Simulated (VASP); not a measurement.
# Ti3Ag in VASP: notebook

The runs below take Ti3Ag through single point, with PBEsol.

Program: VASP 6.6.1. These are calculated values, not measurements. Logs are shortened: lines on timing, memory, paths and dates and some standing lists are left out, and cuts for length are marked.

**1. The cell of the first run**

It takes space group Pm-3m (No. 221, cubic). Conventional cell: a = 4.099 Å, b = 4.099 Å, c = 4.099 Å, α = 90.00°, β = 90.00°, γ = 90.00°. Within 3.8 Å of Ti (site symmetry 4/mmm) lie 8 Ti at 2.90 Å and 4 Ag at 2.90 Å. Within 3.8 Å of Ag (site symmetry m-3m) lie 12 Ti at 2.90 Å.

**2. Single point, PBEsol**

INCAR

```
ALGO = Normal ; EDIFF = 1E-7
ENCUT = 520 ; GGA = PS
ISIF = 2 ; ISMEAR = -1
LASPH = T ; LCHARG = T
LELF = T ; LREAL = F
LVHAR = T ; LWAVE = F
NBANDS = 32 ; NELM = 80
PREC = Accurate ; SIGMA = 0.05
```

KPOINTS

```
k-points
0
Gamma
  9 9 9
```

POSCAR

```
Ti3Ag
1.0
    4.0988070000      0.0000000000      0.0000000000
    0.0000000000      4.0988070000      0.0000000000
    0.0000000000      0.0000000000      4.0988070000
Ti Ag
3 1
Direct
    0.5000000000      0.5000000000      0.0000000000
    0.5000000000      0.0000000000      0.5000000000
    0.0000000000      0.5000000000      0.5000000000
    0.0000000000      0.0000000000      0.0000000000
```

Potentials or basis: VASP PAW PBE potentials, release 64 (Ti_sv, Ag).

Run with:

```console
cat potpaw_PBE.64/Ti_sv/POTCAR potpaw_PBE.64/Ag/POTCAR > POTCAR
mpirun -np 1 vasp_std > vasp.out
```

OUTCAR:

```text
EDIFF = 1E-7
   ENCUT = 520
   GGA = PS
   ISIF = 2
   ISMEAR = -1
   LASPH = T
   LREAL = F
   NELM = 80
   PREC = Accurate

 ion  position               nearest neighbor table
   1  0.500  0.500  0.000-   2 2.90   3 2.90   4 2.90   2 2.90   3 2.90   2 2.90   4 2.90   2 2.90
                             3 2.90   4 2.90   3 2.90   4 2.90
   2  0.500  0.000  0.500-   1 2.90   3 2.90   4 2.90   1 2.90   4 2.90   1 2.90   3 2.90   1 2.90
                             3 2.90   4 2.90   4 2.90   3 2.90
   3  0.000  0.500  0.500-   1 2.90   2 2.90   4 2.90   1 2.90   4 2.90   2 2.90   4 2.90   4 2.90
                             1 2.90   2 2.90   1 2.90   2 2.90
   4  0.000  0.000  0.000-   1 2.90   2 2.90   3 2.90   2 2.90   3 2.90   1 2.90   3 2.90   3 2.90
                             1 2.90   2 2.90   2 2.90   1 2.90

  LATTYP: Found a simple cubic cell.
 ALAT       =     4.0988070000

  Lattice vectors:

 A1 = (   4.0988070000,   0.0000000000,   0.0000000000)
 A2 = (   0.0000000000,   4.0988070000,   0.0000000000)
 A3 = (   0.0000000000,   0.0000000000,   4.0988070000)

Analysis of symmetry for initial positions (statically):
=====================================================================
 Subroutine PRICEL returns:
 Original cell was already a primitive cell.

 Routine SETGRP: Setting up the symmetry group for a
 simple cubic supercell.

 Subroutine GETGRP returns: Found 48 space group operations
 (whereof 48 operations were pure point group operations)
 out of a pool of 48 trial point group operations.

The static configuration has the point symmetry O_h .

Analysis of symmetry for dynamics (positions and initial velocities):
=====================================================================
 Subroutine PRICEL returns:
 Original cell was already a primitive cell.

 Routine SETGRP: Setting up the symmetry group for a
 simple cubic supercell.

 Subroutine GETGRP returns: Found 48 space group operations
 (whereof 48 operations were pure point group operations)
 out of a pool of 48 trial point group operations.

The dynamic configuration has the point symmetry O_h .

 Subroutine INISYM returns: Found 48 space group operations
 (whereof 48 operations are pure point group operations),
 and found     1 'primitive' translations

----------------------------------------------------------------------------------------

                                     Primitive cell

  volume of cell :      68.8609

  direct lattice vectors                    reciprocal lattice vectors
     4.098807000  0.000000000  0.000000000     0.243973429  0.000000000  0.000000000
     0.000000000  4.098807000  0.000000000     0.000000000  0.243973429  0.000000000
     0.000000000  0.000000000  4.098807000     0.000000000  0.000000000  0.243973429

  length of vectors
     4.098807000  4.098807000  4.098807000     0.243973429  0.243973429  0.243973429

  position of ions in fractional coordinates (direct lattice)
     0.500000000  0.500000000  0.000000000
     0.500000000  0.000000000  0.500000000
     0.000000000  0.500000000  0.500000000
     0.000000000  0.000000000  0.000000000

  ion indices of the primitive-cell ions
   primitive index   ion index
                 1           1
                 2           2
                 3           3
                 4           4

----------------------------------------------------------------------------------------

 KPOINTS: k-points

Automatic generation of k-mesh.
 Grid dimensions read from file:
 generate k-points for:    9    9    9

 Generating k-lattice:

  Cartesian coordinates                     Fractional coordinates (reciprocal lattice)
     0.027108159  0.000000000  0.000000000     0.111111111  0.000000000  0.000000000
     0.000000000  0.027108159  0.000000000     0.000000000  0.111111111  0.000000000
     0.000000000  0.000000000  0.027108159     0.000000000  0.000000000  0.111111111

  Length of vectors
     0.027108159  0.027108159  0.027108159

  Shift w.r.t. Gamma in fractional coordinates (k-lattice)
     0.000000000  0.000000000  0.000000000

 Subroutine IBZKPT returns following result:
 ===========================================

 Found     35 irreducible k-points:

 Following reciprocal coordinates:
            Coordinates               Weight
  0.000000  0.000000  0.000000      1.000000
  0.111111  0.000000  0.000000      6.000000
  0.222222  0.000000  0.000000      6.000000
  0.333333  0.000000  0.000000      6.000000
  0.444444  0.000000  0.000000      6.000000
  0.111111  0.111111  0.000000     12.000000
[... 16 lines left out ...]
  0.333333  0.333333  0.111111     24.000000
  0.444444  0.333333  0.111111     48.000000
 [... further k-points ...]
   k-points           NKPTS =     35   k-points in BZ     NKDIM =     35   number of bands    NBANDS=     32
   number of dos      NEDOS =    301   number of ions     NIONS =      4
   total plane-waves  NPLWV =  27000
   dimension x,y,z NGX =    30 NGY =   30 NGZ =   30
   dimension x,y,z NGXF=    60 NGYF=   60 NGZF=   60
   ions per type =               3   1
   NGX,Y,Z   is equivalent  to a cutoff of  12.17, 12.17, 12.17 a.u.
   NGXF,Y,Z  is equivalent  to a cutoff of  24.34, 24.34, 24.34 a.u.
 SYSTEM =  unknown system
   PREC   = accura    normal or accurate (medium, high low for compatibility)
   ISTART =      0    job   : 0-new  1-cont  2-samecut
   ICHARG =      2    charge: 1-file 2-atom 10-const
   ISPIN  =      1    spin polarized calculation?
   LNONCOLLINEAR =      F non collinear calculations
   LSORBIT =      F    spin-orbit coupling
   LASPH  =      T    aspherical Exc in radial PAW
   ENCUT  =  520.0 eV  38.22 Ry    6.18 a.u.   7.62  7.62  7.62*2*pi/ulx,y,z
   NELM   =     80;   NELMIN=  2; NELMDL= -5     # of ELM steps
   EDIFF  = 0.1E-06   stopping-criterion for ELM
   LREAL  =      F    real-space projection
   EDIFFG = 0.1E-05   stopping-criterion for IOM
   NSW    =      0    number of steps for IOM
   IBRION =     -1    ionic relax: 0-MD 1-quasi-New 2-CG
   NFREE  =      0    steps in history (QN), initial steepest desc. (CG)
   ISIF   =      2    stress and relaxation
   ISYM   =      2    0-nonsym 1-usesym 2-fastsym
   POTIM  = 0.5000    time-step for ionic-motion
   TEBEG  =    0.0;   TEEND  =   0.0 temperature during run
   PSTRESS=    0.0 pullay stress
   NELECT =      47.0000    total number of electrons
   NUPDOWN=      -1.0000    fix difference up-down
   EMIN   =  10.00;   EMAX   =-10.00  energy-range for DOS
   EFERMI =   0.00;   METHOD = LEGACY
   ISMEAR =    -1;   SIGMA  =   0.05  broadening in eV -4-tet -1-fermi 0-gaus
   EFERMI_NEDOS =   21; number of points for ismear=-14 and -15
   IALGO  =     38    algorithm
   IMIX   =      4    mixing-type and parameters
     AMIX     =   0.40;   BMIX     =  1.00
     AMIX_MAG =   1.60;   BMIX_MAG =  1.00
  volume/ion in A,a.u.               =      17.22       116.17
  Fermi-wavevector in a.u.,A,eV,Ry     =   1.441396  2.723843 28.267769  2.077622
  Thomas-Fermi vector in A             =   2.560033
   LORBIT       =      0    0 simple, 1 ext, 2 COOP (PROOUT), +10 PAW based schemes
   GGA     = PS    functional components
   LHFCALC =     F    Hartree Fock is set to
   AEXX    =    0.0000 exact exchange contribution
   IVDW    =     0    specifies the selected vdW correction
   LEPSILON=     F    determine dielectric tensor
   LRPA    =     F    only Hartree local field effects (RPA)
 non-spin polarized calculation
  energy-cutoff  :      520.00
  volume of cell :       68.86
 maximum number of plane-waves:      1875
   NGX = 15   NGY = 15   NGZ = 15

 number of electron      47.0000035 magnetization

 Free energy of the ion-electron system (eV)
  ---------------------------------------------------
  ext. energy  EPLUGINS =         0.00000000
  ---------------------------------------------------
  free energy    TOTEN  =       -28.02912176 eV

  energy without entropy =      -27.96172500  energy(sigma->0) =      -27.99542338

 E-fermi :   8.2241     XC(G=0): -11.8583

 val. band max:        8.2212903138   @ k =   0.1111   0.0000   0.0000
 cond. band min:       8.2427786734   @ k =   0.4444   0.3333   0.3333
 fundamental gap:      0.0214883596
 Fermi energy:         8.2241326395

 k-point     1 :       0.0000    0.0000    0.0000
  band No.  band energies     occupation
      1     -48.2967      2.00000
      2     -48.1694      2.00000
      3     -48.1694      2.00000
      4     -24.8063      2.00000
      5     -24.8063      2.00000
      6     -24.8063      2.00000
[... 24 lines left out ...]
     31      11.2176      0.00000
     32      11.2176      0.00000

 k-point     2 :       0.1111    0.0000    0.0000
  band No.  band energies     occupation
      1     -48.2933      2.00000
      2     -48.1727      2.00000
      3     -48.1693      2.00000
      4     -24.7985      2.00000
      5     -24.7985      2.00000
      6     -24.7949      2.00000
[... 24 lines left out ...]
     31      11.1137      0.00000
     32      11.2043      0.00000

 k-point     3 :       0.2222    0.0000    0.0000
  band No.  band energies     occupation
      1     -48.2836      2.00000
      2     -48.1823      2.00000
      3     -48.1692      2.00000
      4     -24.7768      2.00000
      5     -24.7768      2.00000
      6     -24.7621      2.00000
[... 24 lines left out ...]
     31      10.8552      0.00000
     32      11.1213      0.00000

 k-point     4 :       0.3333    0.0000    0.0000
  band No.  band energies     occupation
      1     -48.2697      2.00000
      2     -48.1962      2.00000
      3     -48.1691      2.00000
      4     -24.7471      2.00000
      5     -24.7471      2.00000
      6     -24.7132      2.00000
[... 24 lines left out ...]
     31      10.5049      0.00000
     32      10.7731      0.00000

 k-point     5 :       0.4444    0.0000    0.0000
  band No.  band energies     occupation
      1     -48.2565      2.00000
      2     -48.2093      2.00000
      3     -48.1690      2.00000
      4     -24.7223      2.00000
      5     -24.7223      2.00000
      6     -24.6650      2.00000
[... 584 lines left out ...]
     31      10.5767      0.00000
     32      10.9141      0.00000

 k-point    22 :       0.4444    0.2222    0.1111
  band No.  band energies     occupation
      1     -48.2444      2.00000
      2     -48.2091      2.00000
      3     -48.1807      2.00000
      4     -24.7670      2.00000
      5     -24.7304      2.00000
      6     -24.6759      2.00000
[... 24 lines left out ...]
     31      10.5491      0.00000
     32      10.8670      0.00000

 k-point    23 :       0.3333    0.3333    0.1111
  band No.  band energies     occupation
      1     -48.2454      2.00000
      2     -48.2007      2.00000
      3     -48.1879      2.00000
      4     -24.7987      2.00000
      5     -24.7306      2.00000
      6     -24.6739      2.00000
[... 24 lines left out ...]
     31      10.5727      0.00000
     32      10.8467      0.00000

 k-point    24 :       0.4444    0.3333    0.1111
  band No.  band energies     occupation
      1     -48.2338      2.00000
      2     -48.2091      2.00000
      3     -48.1910      2.00000
      4     -24.7894      2.00000
      5     -24.7490      2.00000
      6     -24.6751      2.00000
[... 24 lines left out ...]
     31      10.5904      0.00000
     32      10.8991      0.00000

 [... further k-points ...]

------------------------ aborting loop because EDIFF is reached ----------------------------------------

  FORCE on cell =-STRESS in cart. coord.  units (eV):
  Direction    XX          YY          ZZ          XY          YZ          ZX
  --------------------------------------------------------------------------------------
  -------------------------------------------------------------------------------------
  Total       -2.2943433     -2.2943433     -2.2943433      0.0000000      0.0000000     -0.0000000
  in kB      -53.3822124    -53.3822124    -53.3822124      0.0000000      0.0000000     -0.0000000
  external PRESSURE =     -53.3822124 kB  Pullay stress =       0.0000000 kB

 VOLUME and BASIS-vectors are now :
 -----------------------------------------------------------------------------
  energy-cutoff  :      520.00
  volume of cell :       68.86
      direct lattice vectors                 reciprocal lattice vectors
     4.098807000  0.000000000  0.000000000     0.243973429  0.000000000  0.000000000
     0.000000000  4.098807000  0.000000000     0.000000000  0.243973429  0.000000000
     0.000000000  0.000000000  4.098807000     0.000000000  0.000000000  0.243973429

 POSITION                                       TOTAL-FORCE (eV/Angst)
 -----------------------------------------------------------------------------------
      2.04940      2.04940      0.00000         0.000000      0.000000      0.000000
      2.04940      0.00000      2.04940         0.000000      0.000000      0.000000
      0.00000      2.04940      2.04940         0.000000      0.000000      0.000000
      0.00000      0.00000      0.00000         0.000000      0.000000      0.000000
 -----------------------------------------------------------------------------------
    total drift:                                0.000000      0.000000     -0.000000

  FREE ENERGIE OF THE ION-ELECTRON SYSTEM (eV)
  ---------------------------------------------------
  free  energy   TOTEN  =       -28.0291217628 eV

  energy  without entropy=      -27.9617249963  energy(sigma->0) =      -27.99542338
```

It took 57 s on 1 thread of AMD EPYC 7R13 (Zen 3), shared host; peak memory 0.18 GiB.

Results:

- Free energy: -28.0291 eV
- Pressure: -5.3 GPa
- Band gap on the k mesh: zero (an odd number of electrons rules out a gap without spin polarisation)

Caveat: the cell stands under tension; the PAW data sets were made with another functional, which shifts forces and pressure a little.

**3. Single point, PBEsol**

This run uses another cell than the first one, of 16.70 Å³/atom.

INCAR

```
  ALGO = Normal
  EDIFF = 1E-6
  ENCUT = 520
  GGA = PS
  ISIF = 2
  ISMEAR = -1
  LASPH = T
  LCHARG = F
  LREAL = F
  LWAVE = F
  NBANDS = 32
  NELM = 60
  PREC = Accurate
  SIGMA = 0.05
```

KPOINTS is that of step 2.

POSCAR, as its differences from that of step 2:

```diff
@@ -4,3 +4,3 @@
     0.0000000000      4.0988070000      0.0000000000
-    0.0000000000      0.0000000000      4.0988070000
+    0.0000000000      0.0000000000      3.9758427900
 Ti Ag
```

Potentials or basis: VASP PAW PBE potentials, release 64 (Ti_sv, Ag).

Run with:

```console
cat potpaw_PBE.64/Ti_sv/POTCAR potpaw_PBE.64/Ag/POTCAR > POTCAR
mpirun -np 1 vasp_std > vasp.out
```

Run time: 1.9 min. Hardware: 1 thread of AMD EPYC 7R13 (Zen 3), shared host; peak memory 0.24 GiB.

It converged, with:

- Free energy: -28.0706 eV
- Pressure: -2.0 GPa
- Band gap on the k mesh: zero (an odd number of electrons rules out a gap without spin polarisation)

Stress tensor (GPa, compression positive):
```
-2.45  0.00  0.00
 0.00 -2.45  0.00
 0.00  0.00 -1.14
```

Levels at points of the mesh, in eV from the Fermi level:
```
           k point  band 22  band 23  band 24  band 25  band 26  band 27
(0.00, 0.00, 0.00)    -0.51    -0.14     0.02     2.35     2.35     2.36
```

Caveat: the PAW data sets were made with another functional, which shifts forces and pressure a little.

The gap in the log of VASP goes by the Fermi energy; the results here count the filled bands.